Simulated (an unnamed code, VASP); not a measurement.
## AlN: VASP beside the unnamed code

Aim: how closely do two programs agree when they are given the same cell, functional and k mesh? The cell is taken from a series of VASP runs on this material, whose earlier steps may have relaxed, scaled or displaced it; both programs get it as it stands.

Calculated with the unnamed code; plane waves, with VASP 6.6.1 beside it; relaxation of cell and atoms at r2SCAN and elastic constants at r2SCAN.

### Step 1. Set-up

Symmetry: P6_3mc, No. 186, hexagonal system. Conventional cell: a = 3.105 Å, b = 3.105 Å, c = 4.976 Å, α = 90.00°, β = 90.00°, γ = 120.00°. Nearest to Al lie 4 N at 1.89 to 1.90 Å. N has 4 Al at 1.89 to 1.90 Å nearest. Farther neighbours and most contacts between anions are not listed.

### Step 2. VASP: relaxation of cell and atoms, r2SCAN

The relaxed volume is the usual yardstick between codes: its relative difference is about their pressure difference at one cell divided by the bulk modulus.

Lines of VASP's logs that name or quote its potential files are left out.

INCAR reads:

```
SYSTEM = AlN
PREC = Accurate
ENCUT = 520
EDIFF = 1E-06
NELM = 100
ISMEAR = 0
SIGMA = 0.03
LREAL = .FALSE.
ALGO = Normal
METAGGA = R2SCAN
LASPH = .TRUE.
NBANDS = 14
LORBIT = 11
LWAVE = .FALSE.
LCHARG = .FALSE.
KPAR = 8
IBRION = 2
NSW = 50
ISIF = 3
EDIFFG = -0.006
```

POSCAR reads:

```
AlN
1.0
    3.1054819656      0.0000000000      0.0000000000
   -1.5527409828      2.6894262733      0.0000000000
    0.0000000000      0.0000000000      4.9758523571
Al N
2 2
Direct
    0.6666666667      0.3333333333      0.5016745879
    0.3333333333      0.6666666667      0.0016745879
    0.6666666667      0.3333333333      0.8833254121
    0.3333333333      0.6666666667      0.3833254121
```

KPOINTS reads:

```
Automatic mesh
0
Gamma
8 8 4
0 0 0
```

Potentials, in the order of the species: Al and N (PBE family, release 64).

Started as:

```
$ mpirun -np 8 vasp_std
```

Numbers of over 12 decimals in the logs are rounded to 6 here.

What it wrote:

```text
[banner, memory and clock lines left out]
running    8 mpi-ranks, on    1 nodes
 distrk:  each k-point on    1 cores,    8 groups
 distr:  one band on    1 cores,    1 groups

 POSCAR found type information on POSCAR AlN
 POSCAR found :  2 types and       4 ions
|                                                                             |
|           W    W    AA    RRRRR   N    N  II  N    N   GGGG   !!!           |
|           W    W   A  A   R    R  NN   N  II  NN   N  G    G  !!!           |
|           W    W  A    A  R    R  N N  N  II  N N  N  G       !!!           |
|           W WW W  AAAAAA  RRRRR   N  N N  II  N  N N  G  GGG   !            |
|           WW  WW  A    A  R   R   N   NN  II  N   NN  G    G                |
|           W    W  A    A  R    R  N    N  II  N    N   GGGG   !!!           |
|                                                                             |
|     For optimal performance we recommend to set                             |
|       NCORE = 2 up to number-of-cores-per-socket                            |
|     NCORE specifies how many cores store one orbital (NPAR=cpu/NCORE).      |
|     This setting can greatly improve the performance of VASP for DFT.       |
|     The default, NCORE=1 might be grossly inefficient on modern             |
|     multi-core architectures or massively parallel machines. Do your        |
|     Unfortunately you need to use the default for GW and RPA                |
|     calculations (for HF NCORE is supported but not extensively tested      |
|     yet).                                                                   |
|                                                                             |

|                                                                             |
|               ----> ADVICE to this user running VASP <----                  |
|                                                                             |
|     You enforced a specific xc type in the INCAR file but a different       |
|     [... a line on the potential file left out ...]
|     I HOPE YOU KNOW WHAT YOU ARE DOING!                                     |
|                                                                             |

 LDA part: xc-table for (None), standard interpolation
 POSCAR, INCAR and KPOINTS ok, starting setup
 FFT: planning ... GRIDC
 FFT: planning ... GRID_SOFT
 FFT: planning ... GRID
 WAVECAR not read
 entering main loop
       N       E                     dE             d eps       ncg     rms          rms(c)
DAV:   1     0.356468005930E+02    0.35647E+02   -0.76330E+03   840   0.105E+03
DAV:   2    -0.430961613460E+02   -0.78743E+02   -0.71958E+02  1130   0.212E+02
DAV:   3    -0.470900468369E+02   -0.39939E+01   -0.39719E+01  1134   0.500E+01
DAV:   4    -0.471197491848E+02   -0.29702E-01   -0.29700E-01   960   0.491E+00
DAV:   5    -0.471201426758E+02   -0.39349E-03   -0.39347E-03  1122   0.576E-01    0.126E+01
DAV:   6    -0.381424858230E+02    0.89777E+01   -0.10047E+01  1020   0.233E+01    0.520E+00
DAV:   7    -0.384142615306E+02   -0.27178E+00   -0.13152E+00  1056   0.811E+00    0.337E+00
DAV:   8    -0.384657118267E+02   -0.51450E-01   -0.89241E-02   906   0.317E+00    0.863E-01
DAV:   9    -0.384558211149E+02    0.98907E-02   -0.27269E-02  1026   0.134E+00    0.229E-01
DAV:  10    -0.384563233542E+02   -0.50224E-03   -0.28446E-03  1014   0.388E-01    0.109E-01
DAV:  11    -0.384562389266E+02    0.84428E-04   -0.17276E-04  1092   0.112E-01    0.263E-02
DAV:  12    -0.384562396862E+02   -0.75963E-06   -0.84668E-06  1050   0.236E-02
   1 F= -.38456240E+02 E0= -.38456240E+02  d E =-.384562E+02
 curvature:   0.00 expect dE= 0.000E+00 dE for cont linesearch  0.000E+00
 trial: gam= 0.00000 g(F)=  0.108E-06 g(S)=  0.896E-04 ort = 0.000E+00 (trialstep = 0.100E+01)
 search vector abs. value=  0.897E-04
 bond charge predicted
       N       E                     dE             d eps       ncg     rms          rms(c)
DAV:   1    -0.384563244297E+02   -0.85503E-04   -0.25213E-03  1032   0.444E-01    0.762E-02
DAV:   2    -0.384561969940E+02    0.12744E-03   -0.32715E-04  1056   0.143E-01    0.224E-02
DAV:   3    -0.384561868032E+02    0.10191E-04   -0.27621E-05   978   0.410E-02    0.851E-03
DAV:   4    -0.384561815173E+02    0.52859E-05   -0.75488E-07   720   0.838E-03    0.326E-03
DAV:   5    -0.384561791792E+02    0.23380E-05   -0.83709E-08   540   0.357E-03    0.679E-04
DAV:   6    -0.384561790247E+02    0.15450E-06   -0.23044E-08   546   0.129E-03
   2 F= -.38456179E+02 E0= -.38456179E+02  d E =0.606615E-04
 trial-energy change:    0.000061  1 .order    0.000019   -0.000090    0.000128
 step:   0.2175(harm=  0.4120)  dis= 0.00001  next Energy=   -38.456249 (dE=-0.933E-05)
 bond charge predicted
       N       E                     dE             d eps       ncg     rms          rms(c)
DAV:   1    -0.384563040600E+02   -0.12488E-03   -0.16840E-03  1002   0.359E-01    0.612E-02
DAV:   2    -0.384562242192E+02    0.79841E-04   -0.21306E-04  1044   0.116E-01    0.181E-02
DAV:   3    -0.384562315044E+02   -0.72852E-05   -0.17524E-05   960   0.327E-02    0.698E-03
DAV:   4    -0.384562349720E+02   -0.34676E-05   -0.48939E-07   582   0.669E-03    0.264E-03
DAV:   5    -0.384562366100E+02   -0.16380E-05   -0.52283E-08   498   0.286E-03    0.540E-04
DAV:   6    -0.384562367331E+02   -0.12308E-06   -0.14832E-08   480   0.103E-03
   3 F= -.38456237E+02 E0= -.38456237E+02  d E =0.295311E-05
 curvature:  -0.18 expect dE=-0.507E-06 dE for cont linesearch -0.501E-06
 trial: gam=-0.14367 g(F)=  0.568E-07 g(S)=  0.271E-05 ort = 0.157E-04 (trialstep = 0.843E+00)
 search vector abs. value=  0.119E-06
 reached required accuracy - stopping structural energy minimisation
```

OUTCAR, selected parts (step 2):

```text
ion  position               nearest neighbor table
   1  0.667  0.333  0.502-   4 1.89   4 1.89   4 1.89   3 1.90   2 3.07   2 3.07   2 3.07   2 3.07
                             2 3.07   2 3.07
   2  0.333  0.667  0.002-   3 1.89   3 1.89   3 1.89   4 1.90   1 3.07   1 3.07   1 3.07   1 3.07
                             1 3.07   1 3.07
   3  0.667  0.333  0.883-   2 1.89   2 1.89   2 1.89   1 1.90
   4  0.333  0.667  0.383-   1 1.89   1 1.89   1 1.89   2 1.90

  LATTYP: Found a hexagonal cell.
 ALAT       =     3.1054819656
 C/A-ratio  =     1.6022802297

 Subroutine GETGRP returns: Found 12 space group operations
 (whereof  6 operations were pure point group operations)

The static configuration has the point symmetry C_3v.
 The point group associated with its full space group is C_6v.

 Found     30 irreducible k-points:

   k-points           NKPTS =     30   k-points in BZ     NKDIM =     30   number of bands    NBANDS=     14

   dimension x,y,z NGX =    24 NGY =   24 NGZ =   40
   dimension x,y,z NGXF=    48 NGYF=   48 NGZF=   80

   ENCUT  =  520.0 eV  38.22 Ry    6.18 a.u.   5.77  5.77  9.25*2*pi/ulx,y,z

   NELECT =      16.0000    total number of electrons

 k-points in reciprocal lattice and weights: Automatic mesh
   0.00000000  0.00000000  0.00000000       0.004
   0.12500000  0.00000000  0.00000000       0.023
   0.25000000  0.00000000  0.00000000       0.023
   0.37500000  0.00000000  0.00000000       0.023
   0.50000000  0.00000000  0.00000000       0.012
   0.12500000  0.12500000  0.00000000       0.023
   0.25000000  0.12500000  0.00000000       0.047
   0.37500000  0.12500000  0.00000000       0.047
   0.25000000  0.25000000  0.00000000       0.023
[...]
0.25000000  0.25000000  0.50000000       0.023
   0.37500000  0.25000000  0.50000000       0.023

 average (electrostatic) potential at core
       1 -74.4965       2 -74.4965       3 -62.7102       4 -62.7102

 E-fermi :   6.1123

 k-point     1 :       0.0000    0.0000    0.0000
  band No.  band energies     occupation
    ...
      4       5.0483      2.00000
      5       5.0483      2.00000
      6       5.7099      2.00000
      7       5.7099      2.00000
      8       5.9358      2.00000
      9      10.8707      0.00000
     10      13.4890      0.00000
     11      17.5667      0.00000
     12      17.9905      0.00000
     13      17.9905      0.00000
    ...

 k-point     2 :       0.1250    0.0000    0.0000
  band No.  band energies     occupation
    ...
      4       4.1817      2.00000
      5       4.8008      2.00000
      6       4.8969      2.00000
      7       5.6726      2.00000
      8       5.8431      2.00000
      9      11.7021      0.00000
     10      14.2354      0.00000
     11      16.6110      0.00000
     12      16.9169      0.00000
     13      18.5921      0.00000
    ...

 k-point     3 :       0.2500    0.0000    0.0000
  band No.  band energies     occupation
    ...
      4       2.4407      2.00000
      5       3.4453      2.00000
      6       4.3263      2.00000
      7       5.4932      2.00000
      8       5.5065      2.00000
      9      12.8891      0.00000
     10      14.3451      0.00000
     11      14.8476      0.00000
     12      16.9755      0.00000
     13      18.4501      0.00000
    ...

  Total       -0.0089663     -0.0089663     -0.0079909      0.0000000      0.0000000      0.0000000
  in kB       -0.3458104     -0.3458104     -0.3081914      0.0000000      0.0000000      0.0000000
  external PRESSURE =      -0.3332707 kB  Pullay stress =       0.0000000 kB

  energy-cutoff  :      520.00
  volume of cell :       41.54
      direct lattice vectors                 reciprocal lattice vectors
     3.105066772  0.000000000  0.000000000     0.322054266  0.185938117 -0.000000000
    -1.552533386  2.689066705  0.000000000     0.000000000  0.371876234  0.000000000
     0.000000000 -0.000000000  4.975235172     0.000000000  0.000000000  0.200995524

 POSITION                                       TOTAL-FORCE (eV/Angst)
 -----------------------------------------------------------------------------------
      1.55253      0.89636      2.49596        -0.000000      0.000000      0.000543
     -0.00000      1.79271      0.00834         0.000000     -0.000000      0.000543
      1.55253      0.89636      4.39474        -0.000000     -0.000000     -0.000543
     -0.00000      1.79271      1.90713        -0.000000      0.000000     -0.000543
 -----------------------------------------------------------------------------------
    total drift:                               -0.000000      0.000000      0.000251

  FREE ENERGIE OF THE ION-ELECTRON SYSTEM (eV)
  ---------------------------------------------------
  free  energy   TOTEN  =       -38.4562367331 eV

  energy  without entropy=      -38.4562367331  energy(sigma->0) =      -38.45623673

 reached required accuracy - stopping structural energy minimisation

 total charge
# of ion       s       p       d       tot
------------------------------------------
    1        0.368   0.451   0.000   0.818
    2        0.368   0.451   0.000   0.818
    3        1.230   2.675   0.000   3.905
    4        1.230   2.675   0.000   3.905
--------------------------------------------------
tot          3.196   6.250   0.000   9.447

[... 3 further parts left out ...]
```

CONTCAR:

```
AlN
   1.00000000000000
     3.1050667723768317    0.0000000000000000    0.0000000000000000
    -1.5525333861884159    2.6890667054212187    0.0000000000000000
     0.0000000000000000   -0.0000000000000000    4.9752351721455019
  Al              N
     2     2
Direct
     0.6666666667000030    0.3333333332999970    0.5016761643874273
     0.3333333332999970    0.6666666667000030    0.0016761643874273
     0.6666666667000030    0.3333333332999970    0.8833238356125707
     0.3333333332999970    0.6666666667000030    0.3833238356125707
```

### Step 3. The unnamed code: relaxation of cell and atoms, r2SCAN

The unnamed code runs on its default PAW (the set named soft_2) files.

The same cell, functional, mesh and smearing now go to the unnamed code, which takes its cutoff from its data sets.

input.yaml reads:

```yaml
crystal:
  lattice:
    - [3.1054819656, 0.0, 0.0]
    - [-1.5527409828, 2.6894262733, 0.0]
    - [0.0, 0.0, 4.9758523571]
  atoms:
    - { symbol: Al, position: [0.6666666667, 0.3333333333, 0.5016745879] }
    - { symbol: Al, position: [0.3333333333, 0.6666666667, 0.0016745879] }
    - { symbol: "N", position: [0.6666666667, 0.3333333333, 0.8833254121] }
    - { symbol: "N", position: [0.3333333333, 0.6666666667, 0.3833254121] }
hamiltonian:
  xc: r2scan
  pseudopotentials: { kind: paw }
kpoints:
  mp_grid: { grid: [8, 8, 4] }
scf:
  occupations: { method: gaussian, width: 0.03 }
relax:
  f_tol: 0.01
  max_steps: 60
  cell: { stress_tol: 0.05 }
output:
  forces: true
  stress: true
```

Started as:

```
$ dft run input.yaml --threads 4 --pin off --max-ram 9216MiB --backend cpu --events-out ev --progress --plain --runs-dir out
```

What it wrote:

```text
Engine: dft, aarch64-unknown-linux-gnu
Pseudopotentials: kind: paw
Pseudopotential: Al, paw, valence charge 3, recommended cutoff 500 eV (meta_gga), Al.paw
Pseudopotential: N, paw, valence charge 5, recommended cutoff 500 eV (meta_gga), N.paw
Functional definition: r2SCAN
  parameter k0 = 0.174
  parameter k1 = 0.065
  parameter a1 = 4.9479
  exchange = r2scan_x(k0 = k0, k1 = k1, a1 = a1)
  correlation = r2scan_c
Crystal: 4 atoms, lattice volume = 41.558 Å³
Basis set: ecut = 500 eV, 1087 PW (Γ), exchange–correlation on 96×96×160 points (64 copies of the dense FFT grid, shifted against one another)
Bands: 12, of which v1, the nominal top of the filled ones, is band 8 counted from 1 (7 counted from 0)
Symmetry: 12 space group operations
Space group: P63mc (ITA 186), of the structure as read, at distance tolerance 3.5e-5 Å
k-points: 30 of 256 (time reversal used)
Non-local potential: Al, projectors of the file, l = 0: 2, l = 1: 2, l = 2: 1
Non-local potential: N, projectors of the file, l = 0: 2, l = 1: 2, l = 2: 1
PAW form: soft (Blöchl's): semilocal exchange-correlation on the pseudo side does not see the compensation charge
PAW frozen core: Al, regenerated for the run's functional (the file was generated under x = pbe(κ = 0.804, μ = 0.219515), c = pbe(β = 0.066725))
PAW frozen core: N, regenerated for the run's functional (the file was generated under x = pbe(κ = 0.804, μ = 0.219515), c = pbe(β = 0.066725))
PAW one-centre angular grid: Al, 302 points (default); XC on 160 Gauss nodes
PAW one-centre angular grid: N, 302 points (default); XC on 160 Gauss nodes
Initial density: superposition of atomic densities (neutral atoms: chi_scale 0, normalization atom), corrected by the library's trained network
Initial wavefunctions: pseudopotential atomic-orbital guess
Functional: x = r2scan, c = r2scan; τ floored in thin density (d = 2e-4 eV/Å³)
SCF iter   1: F=—  HF=-1856.827671 eV  |F-HF|=—  |Δ(HF+E_count)|=         —  Δρ=6.55e-3  dr2=1.75e-2  dr2_τ=3.15e-1  ethr=1.77e-3  ⟨swp⟩=6.2  Hψ=2414  notcnv=0
preconditioner: auto → none  [insulator: Δε(μ)=4.793 eV  Ē_g=14.242 eV  σ=0.030 eV  W_gap=1.00  n_scr=2 (ndim 8)  ℏωp=23.0 eV  f_vac=0.000  D(μ)=0.00/eV (n_scr^D=0)  ε∞_Penn≈3.6]
SCF iter   2: F=—  HF=-1856.970636 eV  |F-HF|=—  |Δ(HF+E_count)|=   1.43e-1  Δρ=4.51e-3  dr2=3.81e-3  dr2_τ=2.92e-4  ethr=1.09e-4  ⟨swp⟩=3.0  Hψ=1070  notcnv=0
SCF iter   3: F=—  HF=-1856.970308 eV  |F-HF|=—  |Δ(HF+E_count)|=   3.28e-4  Δρ=6.64e-4  dr2=1.35e-4  dr2_τ=5.83e-5  ethr=2.38e-5  ⟨swp⟩=2.0  Hψ=480  notcnv=0
SCF iter   4: F=—  HF=-1856.970296 eV  |F-HF|=—  |Δ(HF+E_count)|=   1.24e-5  Δρ=1.86e-4  dr2=1.51e-5  dr2_τ=8.86e-7  ethr=8.42e-7  ⟨swp⟩=2.1  Hψ=565  notcnv=0
SCF iter   5: F=—  HF=-1856.970293 eV  |F-HF|=—  |Δ(HF+E_count)|=   2.60e-6  Δρ=4.73e-5  dr2=1.09e-6  dr2_τ=1.08e-7  ethr=9.45e-8  ⟨swp⟩=2.0  Hψ=588  notcnv=0
SCF iter   6: F=—  HF=-1856.970293 eV  |F-HF|=—  |Δ(HF+E_count)|=   1.87e-8  Δρ=2.25e-5  dr2=2.49e-7  dr2_τ=4.68e-9  ethr=6.25e-10  ⟨swp⟩=4.0  Hψ=1198  notcnv=0
SCF iter   7: F=-1856.970293 eV  HF=-1856.970293 eV  |F-HF|=1.02e-8  |Δ(HF+E_count)|=   2.62e-8  Δρ=6.23e-6  dr2=1.90e-8  dr2_τ=4.22e-10  ethr=6.25e-10  ⟨swp⟩=4.0  Hψ=1141  notcnv=0
SCF 1 converged in 7 iterations: F = -1856.970293 eV  dr2 = 1.90e-8
  greatest PAW one-centre occupation: 0.794 electrons in one spin orbital (limit 2), on the N atom at site 2 (counted from 0), in its partial waves of l = 0
relax step   1: F+E_penalty+E_count = -1856.97029317 eV  Δ(F+E_penalty+E_count) = +0.000e0 eV  max|allowed force component| = 3.253e-4 eV/Å  Δτ_max = 0.0000 Å  P = +0.280 GPa  Ω = 41.558 Å³  (7 SCF iters, dr2 threshold 1.00e-7 eV, accepted)
[...]
relax step   2: F+E_penalty+E_count = -1856.97032355 eV  Δ(F+E_penalty+E_count) = -3.037e-5 eV  max|allowed force component| = 3.846e-4 eV/Å  Δτ_max = 0.0000 Å  P = +0.137 GPa  Ω = 41.587 Å³  energy of the carried Pulay correction = -6.902e-6 eV  (3 SCF iters, dr2 threshold 2.04e-7 eV, accepted)
[...]
relax step   3: F+E_penalty+E_count = -1856.97032852 eV  Δ(F+E_penalty+E_count) = -4.971e-6 eV  max|allowed force component| = 1.647e-4 eV/Å  Δτ_max = 0.0000 Å  P = -0.001 GPa  Ω = 41.614 Å³  energy of the carried Pulay correction = -1.349e-5 eV  (4 SCF iters, dr2 threshold 4.77e-8 eV, accepted)
[...]
relax step   4: F+E_penalty+E_count = -1856.97034510 eV  Δ(F+E_penalty+E_count) = -1.658e-5 eV  max|allowed force component| = 1.693e-4 eV/Å  Δτ_max = 0.0000 Å  P = -0.001 GPa  Ω = 41.614 Å³  stress off target by 1.94e-3 GPa  SCF on the basis re-selected at this cell (its energy is not comparable with the rows above)  (4 SCF iters)
basis re-selected at this cell: Δ(F+E_penalty+E_count) = -1.658e-5 eV, ΔP = -0.000 GPa vs the last step (what re-selecting the basis moved, of the pressure what is left beyond the Pulay correction that the steps carried, after the strain that the cell walked since its last selection, with what the two solves' SCF thresholds leave and, on support functions, any second-order correction that the steps lacked; it is no m [...]
SCF converged after 4 iterations
Free energy (F): -1856.970345 eV
Harris-Foulkes:  -1856.970345 eV  (|F-HF|=1.96e-11)
Internal energy: -1856.970345 eV  (E = F + TS)
E sigma→0 (E₀):  -1856.970345 eV
Fermi energy:    9.368565 eV
--- Per-component energies (eV) ---
  E_band       = 23.145449
  E_kinetic    = 321.366387
  E_local      = -448.703353  (includes V_loc(G=0)·N_el)
  E_nonlocal   = 108.521920
  E_hartree    = 157.352072
  E_xc         = -197.824093
  E_vxc        = -238.488680  (∫ρ·V_xc dr)
  E_paw        = -1204.935633  (= ΣΔE_a)
  E_vpaw       = -47.058056  (= ΣTr[D̂ρ^β])
  E_aug_tail   = 0.000038  (compensation charges beyond the density's cutoff)
  E_vtau       = 12.803054  (kinetic-family band-sum trace: ∫τ·v_τ [+ j·A + Jᵃ·Aᵃ] dr)
  E_ewald      = -592.568338
  E_core_change = -0.179345  (= ΣΔE_core)
  E_smearing   = -0.000000  (= −TS)
  E_closure    = 0.000000  (closes the sum)
  Σ components = -1856.970345   (vs F -1856.970345, Δ=0.00e0)
--- Forces (eV/Å), atoms counted from 1 ---
  atom   1  Al    -0.00000000     0.00000000     0.00026294
  atom   2  Al     0.00000000    -0.00000000     0.00026294
  atom   3  N     -0.00000000    -0.00000000    -0.00007567
  atom   4  N      0.00000000     0.00000000    -0.00007567
  max |Σ_I F_I| component: 3.75e-4 eV/Å
--- Stress (GPa, compression-positive) ---
       -0.000717       0.000000      -0.000000
        0.000000      -0.000717       0.000000
        0.000000       0.000000      -0.001939
  P = ⅓ Tr σ = -0.0011 GPa (-0.011 kbar)
--- Relaxed structure (3 steps of the walk, 3 accepted, 1 SCFs on fresh bases) ---
  F+E_penalty+E_count = -1856.97034510 eV   max|allowed force component| = 1.693e-4 eV/Å   (the final SCF, on the basis selected at the relaxed cell)
  cell:  # Å, volume = 41.6139 Å³
    - [3.106746, 0.0, 0.0]
    - [-1.553373, 2.690521, 0]
    - [0.0, 0, 4.978472]
  atoms:
    - { symbol: Al, position: [0.666667, 0.333333, 0.501691] }
    - { symbol: Al, position: [0.333333, 0.666667, 0.00169081] }
    - { symbol: N, position: [0.666667, 0.333333, 0.883309] }
    - { symbol: N, position: [0.333333, 0.666667, 0.383309] }
```

It took 3.7 s on 4 threads of Arm Neoverse V1, shared host; peak memory 0.42 GiB.

(Continued in part 2 of 2.)

[Lines on the potential files, build, host, timing and source positions are cut from VASP's logs without a mark.]

[Logs are printed without paths, hosts, clocks, repeated set-up lines and the standing remarks that a program may print on its own settings, such as how far it seeks lower states.]

[Hosts, paths, dates, database ids (printed as entryN), source tags and the programs' standing remarks are cut or masked in the printed files.]
